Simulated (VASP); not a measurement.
# Si (I4_1/amd) in VASP: notebook, part 2 of 2

VASP 6.6.1. Earlier steps stand in the parts before.

## (6) Single point, PBE (volume 18.983 Å^3 an atom, c/a of the conventional cell 0.8645)

Input file INCAR:

```
PREC = Accurate
ENCUT = 520
EDIFF = 1E-6
ISMEAR = 0
SIGMA = 0.05
LREAL = False
LASPH = True
NELM = 80
ALGO = Normal
ISIF = 2
LWAVE = False
LCHARG = True
GGA = PE
LELF = True
LVHAR = True
NBANDS = 11
```

Input file KPOINTS:

```
Automatic mesh
0
Gamma
  10 10 10
```

Input file POSCAR:

```
Si
1.0
    0.0000000000      2.8002702729      2.4208336509
    2.8002702729      0.0000000000      2.4208336509
    2.8002702729      2.8002702729      0.0000000000
Si
2
Direct
    0.5000000000      0.5000000000      0.5000000000
    0.7500000000      0.7500000000      0.7500000000
```

Potentials or basis: VASP PAW PBE potentials, release 64 (Si).

Run with:

```
cat potpaw_PBE.64/Si/POTCAR > POTCAR
mpirun -np 1 vasp_std > vasp.out
```

OUTCAR:

```text
PREC = Accurate
   ENCUT = 520
   EDIFF = 1E-6
   ISMEAR = 0
   LREAL = False
   LASPH = True
   NELM = 80
   ISIF = 2
   GGA = PE

 ion  position               nearest neighbor table
   1  0.500  0.500  0.500-   2 2.32   2 2.32   2 2.32   2 2.32
   2  0.750  0.750  0.750-   1 2.32   1 2.32   1 2.32   1 2.32

  LATTYP: Found a body centered tetragonal cell.
 ALAT       =     3.9601801982
 C/A-ratio  =     1.2225876247

  Lattice vectors:

 A1 = (   0.0000000000,  -2.8002702729,  -2.4208336509)
 A2 = (   0.0000000000,   2.8002702729,  -2.4208336509)
 A3 = (   2.8002702729,   0.0000000000,   2.4208336509)

Analysis of symmetry for initial positions (statically):
=====================================================================
 Subroutine PRICEL returns:
 Original cell was already a primitive cell.

 Routine SETGRP: Setting up the symmetry group for a
 body centered tetragonal supercell.

 Subroutine GETGRP returns: Found 16 space group operations
 (whereof  8 operations were pure point group operations)
 out of a pool of 16 trial point group operations.

The static configuration has the point symmetry D_2d.
 The point group associated with its full space group is D_4h.

Analysis of symmetry for dynamics (positions and initial velocities):
=====================================================================
 Subroutine PRICEL returns:
 Original cell was already a primitive cell.

 Routine SETGRP: Setting up the symmetry group for a
 body centered tetragonal supercell.

 Subroutine GETGRP returns: Found 16 space group operations
 (whereof  8 operations were pure point group operations)
 out of a pool of 16 trial point group operations.

The dynamic configuration has the point symmetry D_2d.
 The point group associated with its full space group is D_4h.

 Subroutine INISYM returns: Found 16 space group operations
 (whereof  8 operations are pure point group operations),
 and found     1 'primitive' translations

----------------------------------------------------------------------------------------

                                     Primitive cell
[... 116 lines left out ...]
   GGA     = PE    functional components
   LHFCALC =     F    Hartree Fock is set to
   AEXX    =    0.0000 exact exchange contribution
   IVDW    =     0    specifies the selected vdW correction
   LEPSILON=     F    determine dielectric tensor
   LRPA    =     F    only Hartree local field effects (RPA)
 non-spin polarized calculation
 Gauss-broadening in eV      SIGMA  =   0.05
  energy-cutoff  :      520.00
  volume of cell :       37.97
 maximum number of plane-waves:      1037
   NGX = 13   NGY = 13   NGZ = 15

 number of electron       8.0000000 magnetization

 Free energy of the ion-electron system (eV)
  ---------------------------------------------------
  ext. energy  EPLUGINS =         0.00000000
  ---------------------------------------------------
  free energy    TOTEN  =       -10.65935184 eV

  energy without entropy =      -10.65910270  energy(sigma->0) =      -10.65922727

 E-fermi :   6.4471     XC(G=0):  -9.6526

 val. band max:        6.3353009167   @ k =   0.3000   0.3000   0.0000
 cond. band min:       6.4612517542   @ k =  -0.1000   0.0000   0.1000
 fundamental gap:      0.1259508375
 Fermi energy:         6.4471451929

 k-point     1 :       0.0000    0.0000    0.0000
  band No.  band energies     occupation
      1      -5.9373      2.00000
      2       6.1109      2.00000
      3       6.1109      2.00000
      4       7.0046      0.00000
      5       8.7334      0.00000
      6       9.2723      0.00000
      7       9.2723      0.00000
      8      10.1714      0.00000
      9      12.8544      0.00000
     10      14.5752      0.00000
     11      15.0328      0.00000
[... 309 lines left out ...]
 k-point    24 :       0.4000    0.3000    0.0000
  band No.  band energies     occupation
      1      -3.3090      2.00000
      2       1.2769      2.00000
      3       3.1551      2.00000
      4       3.1941      2.00000
      5       6.5134      0.06111
      6       8.2981      0.00000
      7      13.3120      0.00000
      8      13.5929      0.00000
      9      16.6424      0.00000
     10      18.0883      0.00000
     11      19.5984      0.00000

 [... further k-points ...]
[... 5 lines left out ...]
  --------------------------------------------------------------------------------------
  -------------------------------------------------------------------------------------
  Total        0.8285059      0.8285059      2.9687255      0.0000000     -0.0000000     -0.0000000
  in kB       34.9632145     34.9632145    125.2811631      0.0000000     -0.0000000     -0.0000000
  external PRESSURE =      65.0691974 kB  Pullay stress =       0.0000000 kB

 VOLUME and BASIS-vectors are now :
 -----------------------------------------------------------------------------
  energy-cutoff  :      520.00
  volume of cell :       37.97
      direct lattice vectors                 reciprocal lattice vectors
     0.000000000  2.800270273  2.420833651    -0.178554193  0.178554193  0.206540420
     2.800270273  0.000000000  2.420833651     0.178554193 -0.178554193  0.206540420
     2.800270273  2.800270273  0.000000000     0.178554193  0.178554193 -0.206540420

 POSITION                                       TOTAL-FORCE (eV/Angst)
 -----------------------------------------------------------------------------------
      2.80027      2.80027      2.42083         0.000000      0.000000      0.000000
      4.20041      4.20041      3.63125        -0.000000     -0.000000     -0.000000
 -----------------------------------------------------------------------------------
    total drift:                                0.000000      0.000000     -0.000000

  FREE ENERGIE OF THE ION-ELECTRON SYSTEM (eV)
  ---------------------------------------------------
  free  energy   TOTEN  =       -10.6593518362 eV

  energy  without entropy=      -10.6591027039  energy(sigma->0) =      -10.65922727
```

OSZICAR:

```text
N       E                     dE             d eps       ncg     rms          rms(c)
DAV:   1     0.860461851697E+01    0.86046E+01   -0.33176E+03  2244   0.591E+02
DAV:   2    -0.103016395997E+02   -0.18906E+02   -0.18146E+02  2993   0.871E+01
DAV:   3    -0.108556725279E+02   -0.55403E+00   -0.54966E+00  2880   0.132E+01
DAV:   4    -0.108595548884E+02   -0.38824E-02   -0.38820E-02  2757   0.140E+00
DAV:   5    -0.108595887853E+02   -0.33897E-04   -0.33897E-04  2833   0.118E-01    0.512E+00
DAV:   6    -0.107185792477E+02    0.14101E+00   -0.84714E-02  2543   0.119E+00    0.312E+00
DAV:   7    -0.106583677652E+02    0.60211E-01   -0.14730E-01  2581   0.167E+00    0.242E-01
DAV:   8    -0.106592016494E+02   -0.83388E-03   -0.60481E-03  2548   0.431E-01    0.859E-02
DAV:   9    -0.106593334381E+02   -0.13179E-03   -0.13572E-04  2837   0.761E-02    0.620E-02
DAV:  10    -0.106593517573E+02   -0.18319E-04   -0.15505E-05  2632   0.230E-02    0.668E-03
DAV:  11    -0.106593518362E+02   -0.78982E-07   -0.15917E-06  2769   0.658E-03
   1 F= -.10659352E+02 E0= -.10659227E+02  d E =-.249132E-03
```

Run time: 21 s. Hardware: 1 thread of Intel Xeon 6975P-C (Granite Rapids), shared host; peak memory 0.17 GiB.

What came out:

```
Free energy            : -10.6594 eV
Pressure               : 6.5 GPa
Band gap on the k mesh : none (metal or under the smearing width)
```

## (7) The runs side by side

| cell | gap on the mesh (eV) | pressure (GPa) |
| --- | --- | --- |
| volume 18.983 Å^3 an atom, c/a of the conventional cell 1.0371 | 0.28 | 7.7 |
| volume 18.983 Å^3 an atom, c/a of the conventional cell 1.0755 | 0.08 | 7.5 |
| volume 18.983 Å^3 an atom, c/a of the conventional cell 1.1567 | none | 6.8 |
| volume 18.983 Å^3 an atom, c/a of the conventional cell 0.9298 | none | 7.5 |
| volume 18.983 Å^3 an atom, c/a of the conventional cell 0.8645 | none | 6.5 |

Alike in all rows: task single point; level PBE; potentials or basis VASP PAW PBE potentials, release 64 (Si); no spin polarisation; k mesh 10 × 10 × 10; cutoff (eV) 520; smearing gaussian 0.05 eV.

Absolute energies hang on the potentials; compare differences alone.
